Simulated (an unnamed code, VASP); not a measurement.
# Sn in two plane-wave programs, part 2 of 2

One calculation is typed for both programs; each brings its own data sets. How far apart do they land? The cell is taken from a series of runs on this material, whose earlier steps may have relaxed, scaled, displaced or heated it; both programs get it as it stands.

VASP 6.6.1 and the unnamed code.

So far: Set-up; VASP: zone-centre phonons, LDA.

## Step 2: VASP: zone-centre phonons, LDA (continued)

Level of this step: LDA; plane waves and PAW (Sn_d) (VASP).

Numbers of over 12 decimals in the logs are rounded to 6 here.

From OUTCAR (step 2):

```text
ion  position               nearest neighbor table
   1  0.500  0.500  0.500-   2 2.77   2 2.77   2 2.77   2 2.77
   2  0.750  0.750  0.750-   1 2.77   1 2.77   1 2.77   1 2.77

  LATTYP: Found a body centered tetragonal cell.
 ALAT       =     4.3934235815
 C/A-ratio  =     1.5320407214

 Subroutine GETGRP returns: Found  4 space group operations
 (whereof  2 operations were pure point group operations)

The static configuration has the point symmetry C_1h.
 The point group associated with its full space group is C_2h.

   k-points           NKPTS =   1728   k-points in BZ     NKDIM =   1728   number of bands    NBANDS=     20

   dimension x,y,z NGX =    36 NGY =   36 NGZ =   32
   dimension x,y,z NGXF=    72 NGYF=   72 NGZF=   64

   ENCUT  =  500.0 eV  36.75 Ry    6.06 a.u.   8.35  8.35  8.01*2*pi/ulx,y,z

   NELECT =      28.0000    total number of electrons

 k-points in reciprocal lattice and weights: Points of the shifted mesh
   0.04166667  0.04166667  0.04166667       0.001
   0.04166667  0.04166667  0.12500000       0.001
   0.04166667  0.04166667  0.20833333       0.001
   0.04166667  0.04166667  0.29166667       0.001
   0.04166667  0.04166667  0.37500000       0.001
   0.04166667  0.04166667  0.45833333       0.001
   0.04166667  0.04166667  0.54166667       0.001
   0.04166667  0.04166667  0.62500000       0.001
   0.04166667  0.04166667  0.70833333       0.001
[...]
0.95833333  0.95833333  0.87500000       0.001
   0.95833333  0.95833333  0.95833333       0.001

 average (electrostatic) potential at core
       1-100.9183       2-100.9183

  Total        1.2586854      1.2586854      0.0068260     -0.0037652     -0.0253076     -0.0253075
  in kB       31.0440396     31.0440396      0.1683567     -0.0928642     -0.6241838     -0.6241803
  external PRESSURE =      20.7521453 kB  Pullay stress =       0.0000000 kB

  energy-cutoff  :      500.00
  volume of cell :       64.96
      direct lattice vectors                 reciprocal lattice vectors
     0.000000000  3.106619607  3.365451917    -0.160946644  0.160946644  0.148568457
     3.106619607  0.000000000  3.365451917     0.160946644 -0.160946644  0.148568457
     3.106619607  3.106619607  0.000000000     0.160946644  0.160946644 -0.148568457

 POSITION                                       TOTAL-FORCE (eV/Angst)
 -----------------------------------------------------------------------------------
      3.10620      3.10620      3.36544         0.000185      0.000185      0.001016
      4.66034      4.66034      5.04819        -0.000185     -0.000185     -0.001016
 -----------------------------------------------------------------------------------
    total drift:                               -0.000000      0.000000      0.000000

 Eigenvectors and eigenvalues of the dynamical matrix
 ----------------------------------------------------

   1 f  =    6.195038 THz    38.924569 2PiTHz  206.644209 cm-1    25.620605 meV
             X         Y         Z           dx          dy          dz
      3.106205  3.106205  3.365439     0.005270    0.005270    0.707068
      4.660344  4.660344  5.048190    -0.005270   -0.005270   -0.707068

   2 f  =    5.945082 THz    37.354049 2PiTHz  198.306574 cm-1    24.586871 meV
             X         Y         Z           dx          dy          dz
      3.106205  3.106205  3.365439     0.499972    0.499972   -0.007453
      4.660344  4.660344  5.048190    -0.499972   -0.499972    0.007453

   3 f  =    5.902914 THz    37.089102 2PiTHz  196.900014 cm-1    24.412479 meV
             X         Y         Z           dx          dy          dz
      3.106205  3.106205  3.365439     0.500000   -0.500000   -0.000000
      4.660344  4.660344  5.048190    -0.500000    0.500000   -0.000000

   4 f  =    0.000000 THz     0.000000 2PiTHz    0.000001 cm-1     0.000000 meV
             X         Y         Z           dx          dy          dz
      3.106205  3.106205  3.365439     0.291014    0.639411   -0.080404
      4.660344  4.660344  5.048190     0.291014    0.639411   -0.080404

   5 f  =    0.000000 THz     0.000000 2PiTHz    0.000000 cm-1     0.000000 meV
             X         Y         Z           dx          dy          dz
      3.106205  3.106205  3.365439    -0.041080   -0.069637   -0.702469
      4.660344  4.660344  5.048190    -0.041080   -0.069637   -0.702469

   6 f/i=    0.000000 THz     0.000000 2PiTHz    0.000002 cm-1     0.000000 meV
             X         Y         Z           dx          dy          dz
      3.106205  3.106205  3.365439     0.643135   -0.293777   -0.008487
      4.660344  4.660344  5.048190     0.643135   -0.293777   -0.008487

 ELASTIC MODULI CONTR FROM IONIC RELAXATION (kBar)
 Direction    XX          YY          ZZ          XY          YZ          ZX
 --------------------------------------------------------------------------------
 XX          -0.0067     -0.0014     -0.0042      0.2620      0.1837      1.3917
 YY          -0.0014     -0.0067     -0.0042      0.5007      1.3442     -0.0004
 ZZ          -0.0042     -0.0042     -0.0365      3.0704     -0.3696      0.1892
 XY           0.2620      0.5007      3.0704   -263.8557     -1.6302      9.4606
 YZ           0.1837      1.3442     -0.3696     -1.6302   -310.7852      1.6212
 ZX           1.3917     -0.0004      0.1892      9.4606      1.6212   -308.8201
 --------------------------------------------------------------------------------
```

## Step 3: unnamed code: zone-centre phonons, LDA

The unnamed code runs on its PAW soft_1 files.

The same cell, functional (in two slightly different forms), mesh and smearing now go to the unnamed code, which takes its cutoff from its data sets.

Contents of input.yaml:

```yaml
crystal:
  lattice:
    - [0.0, 3.1066196071, 3.3654519166]
    - [3.1066196071, 0.0, 3.3654519166]
    - [3.1066196071, 3.1066196071, 0.0]
  atoms:
    - { symbol: Sn, position: [0.4999981396, 0.4999981396, 0.4998682617] }
    - { symbol: Sn, position: [0.7500018604, 0.7500018604, 0.7501317383] }
kpoints:
  mp_grid: { grid: [12, 12, 12], shift: [0.5, 0.5, 0.5] }
hamiltonian:
  xc: lda
  pseudopotentials: { kind: paw, paw: { folder: soft_1 }, xc_functional: pbe }
scf:
  occupations: { method: gaussian, width: 0.015 }
output:
  eigenvalues: true
phonons:
  method: dfpt
```

On the command line:

```bash
dft run input.yaml --threads 4 --pin off --max-ram 10240MiB --backend cpu --events-out ev --progress --plain --runs-dir out
```

What it wrote:

```text
Engine: dft, aarch64-unknown-linux-gnu
Pseudopotentials: kind: paw
Pseudopotential: Sn, paw, valence charge 14, recommended cutoff 420 eV (normal), soft_1/Sn.paw
Functional definition: SPW92
  exchange = slater_x
  correlation = pw_c
Crystal: 2 atoms, lattice volume = 64.961 Å³
Basis set: ecut = 420 eV, 1307 PW (Γ), exchange–correlation on 64×64×64 points (8 copies of the dense FFT grid, shifted against one another)
Bands: 18, of which v1, the nominal top of the filled ones, is band 14 counted from 1 (13 counted from 0)
Symmetry: 4 space group operations
k-points: 864 of 1728 (irreducible under 1 space group operation, time reversal used)
Non-local potential: Sn, projectors of the file, l = 0: 2, l = 1: 2, l = 2: 2, l = 3: 1
PAW form: soft (Blöchl's): semilocal exchange-correlation on the pseudo side does not see the compensation charge
PAW frozen core: Sn, regenerated for the run's functional, and the local potential with it (the file was generated under x = pbe(κ = 0.804, μ = 0.219515), c = pbe(β = 0.066725))
PAW one-centre angular grid: Sn, 590 points (default); XC on 64 Gauss nodes
Initial density: superposition of atomic densities (chi_scale 0.1, normalization cell)
Initial wavefunctions: pseudopotential atomic-orbital guess
Functional: x = slater, c = lda
SCF iter   1: F=—  HF=-11759.239119 eV  |F-HF|=—  |Δ(HF+E_count)|=         —  Δρ=2.39e-2  dr2=4.09e-1  ethr=3.10e-3  ⟨swp⟩=6.1  Hψ=84595  notcnv=0
preconditioner: auto → none  [insulator: Δε(μ)=0.069 eV  Ē_g=20.118 eV  σ=0.015 eV  W_gap=1.00  n_scr=14 (ndim 8)  ℏωp=24.4 eV  f_vac=0.000  D(μ)=0.00/eV (n_scr^D=0)  ε∞_Penn≈2.5]
SCF iter   2: F=—  HF=-11759.115736 eV  |F-HF|=—  |Δ(HF+E_count)|=   1.23e-1  Δρ=9.93e-3  dr2=6.54e-2  ethr=1.46e-3  ⟨swp⟩=2.0  Hψ=25904  notcnv=0  defer=1
SCF iter   3: F=—  HF=-11759.100190 eV  |F-HF|=—  |Δ(HF+E_count)|=   1.55e-2  Δρ=1.07e-3  dr2=4.68e-4  ethr=2.34e-4  ⟨swp⟩=2.0  Hψ=22466  notcnv=0  defer=1
SCF iter   4: F=—  HF=-11759.100358 eV  |F-HF|=—  |Δ(HF+E_count)|=   1.69e-4  Δρ=4.78e-4  dr2=5.77e-5  ethr=1.67e-6  ⟨swp⟩=2.0  Hψ=29772  notcnv=0  defer=1
SCF iter   5: F=—  HF=-11759.100349 eV  |F-HF|=—  |Δ(HF+E_count)|=   9.86e-6  Δρ=1.02e-4  dr2=2.66e-6  ethr=2.06e-7  ⟨swp⟩=2.0  Hψ=24197  notcnv=0  defer=1
SCF iter   6: F=—  HF=-11759.100349 eV  |F-HF|=—  |Δ(HF+E_count)|=   2.19e-7  Δρ=1.72e-5  dr2=1.09e-7  ethr=9.48e-9  ⟨swp⟩=2.4  Hψ=19477  notcnv=0  defer=1
SCF iter   7: F=—  HF=-11759.100349 eV  |F-HF|=—  |Δ(HF+E_count)|=   2.52e-9  Δρ=1.64e-6  dr2=1.20e-9  ethr=3.89e-10  ⟨swp⟩=1.1  Hψ=15604  notcnv=0  defer=1
SCF iter   8: F=—  HF=-11759.100349 eV  |F-HF|=—  |Δ(HF+E_count)|=  1.09e-10  Δρ=3.67e-7  dr2=5.52e-11  ethr=4.30e-12  ⟨swp⟩=2.0  Hψ=27694  notcnv=0  defer=1
SCF iter   9: F=-11759.100349 eV  HF=-11759.100349 eV  |F-HF|=7.28e-12  |Δ(HF+E_count)|=  1.82e-11  Δρ=4.27e-8  dr2=8.85e-13  ethr=1.00e-12  ⟨swp⟩=6.5  Hψ=70805  notcnv=0
SCF 1 converged in 9 iterations: F = -11759.100349 eV  dr2 = 8.85e-13
  greatest PAW one-centre occupation: 0.992 electrons in one spin orbital (limit 2), on the Sn atom at site 1 (counted from 0), in its partial waves of l = 2
DFPT response loops at Γ: preconditioner auto → Kerker (q_TF=auto, 2.371 Å⁻¹) (partly filled bands, converged f_vac=0.068); β = 1.00, the filter's whole step (`scf.mixing.beta` (0.50) is not read by the response loops under this deck's `scf.mixing.preconditioner`; to damp them name `kerker` or `kerker_dos`, under which they read `scf.mixing.beta`, and type it under 1.00, their step now; both keys bind the ground state too); Broyden in place of MSR1
SCF converged after 9 iterations
Free energy (F): -11759.100349 eV
Harris-Foulkes:  -11759.100349 eV  (|F-HF|=7.28e-12)
Internal energy: -11759.100348 eV  (E = F + TS)
E sigma→0 (E₀):  -11759.100348 eV
Entropy (-TS):   -0.000001 eV (-0.001 meV/atom)
Fermi energy:    8.311008 eV
--- Per-component energies (eV) ---
  E_band       = -238.862744
  E_kinetic    = 340.468987
  E_local      = -2562.222331  (includes V_loc(G=0)·N_el)
  E_nonlocal   = 299.242456
  E_hartree    = 1249.548343
  E_xc         = -250.628681
  E_vxc        = -163.114460  (∫ρ·V_xc dr)
  E_paw        = -8451.528829  (= ΣΔE_a)
  E_vpaw       = -652.334670  (= ΣTr[D̂ρ^β])
  E_aug_tail   = 0.000547  (compensation charges beyond the density's cutoff)
  E_ewald      = -2384.830623
  E_core_change = 0.849782  (= ΣΔE_core)
  E_smearing   = -0.000001  (= −TS)
  E_closure    = -0.000000  (closes the sum)
  Σ components = -11759.100349   (vs F -11759.100349, Δ=0.00e0)
--- Band table (eV; the first three rows and the last of 864) ---
  k-point 0: bands = [... 10 lower, -2.7722, 7.2667, 8.0000, 8.4591, 8.6288, 10.3310, 10.3441, 10.6880]
  k-point 1: bands = [... 10 lower, -2.6739, 6.4212, 7.5419, 8.4050, 9.0159, 10.3695, 10.4494, 11.3365]
  k-point 2: bands = [... 10 lower, -2.4379, 5.1072, 7.1949, 8.1372, 8.9287, 10.8441, 10.8816, 12.1488]
  k-point 863: bands = [... 10 lower, -1.0518, 1.6783, 6.6308, 7.1429, 8.3412, 11.4335, 11.6111, 13.8757]
--- Phonons (Γ-DFPT): 2 representative perturbations + reference, on 864 of 1728 k-points (Σ response iterations 6) ---
  k mesh reduced under 1 symmetry operation, with k and −k counted as one. Each operation leaves every solved perturbation unchanged. A smaller set is not used because it would not reduce the number of displacements times k-points to solve
  ASR residual: 3.343e-5 → 0.000e0 eV/Å²; symmetrization residual: 1.447e-6 eV/Å²
  ASR residual per site (eV/Å²): 3.34e-5 3.34e-5
  Γ frequencies (cm⁻¹): 0.00 0.00 0.00 195.98 197.61 205.34
  non-analytic LO–TO correction: not included (Born effective charges unavailable; polar crystals: no LO–TO splitting at Γ)
```

Run time: 52 s. Hardware: 4 threads of Arm Neoverse V2, shared host; peak memory 2.7 GiB.

Reading the cycles: dr2 is the Hartree energy of the density residual (eV), the measure of convergence; HF is the Harris–Foulkes estimate of the energy, which meets the free energy F at convergence.

## Step 4: Differences

Known differences besides the potentials themselves: the cutoff is 420 eV in the unnamed code and 500 eV in VASP; VASP's log shows a relativistic correction to its local exchange, the unnamed code's none. Total energies have different zeros and are not compared.

Both answers:

```tsv
quantity	unnamed code	VASP	difference
optical mode 1 (cm⁻¹)	196.0	196.9	-0.47 %
optical mode 2 (cm⁻¹)	197.6	198.3	-0.35 %
optical mode 3 (cm⁻¹)	205.3	206.6	-0.63 %
```

Modes are paired by rising frequency, not by their patterns, so a pair may set unlike modes beside each other; they are those without the splitting of longitudinal modes.

## Step 5: Summary of results

- r.m.s. difference of the optical zone-centre modes, each program's sorted by frequency (zone-centre phonons, LDA): 1.0 cm⁻¹
- difference in optical mode 3 (zone-centre phonons, LDA): -0.6 %

In words: The r.m.s. difference of the optical zone-centre modes, each program's sorted by frequency is 1.0 cm⁻¹ (zone-centre phonons, LDA). Among the rows given in per cent, the largest difference of the zone-centre phonons, LDA pair is in optical mode 3, -0.6 %. Such differences can come from data sets, numerical settings and the points named under the comparisons, not from the functional's error against experiment.

[Lines on the potential files, build, host, timing and source positions are cut from VASP's logs without a mark.]

[Logs are printed without paths, hosts, clocks, repeated set-up lines and the standing remarks that a program may print on its own settings, such as how far it seeks lower states.]

[Hosts, paths, dates, database ids (printed as entryN), source tags and the programs' standing remarks are cut or masked in the printed files.]

[VASP runs that did not converge can be left out without a line of their own.]
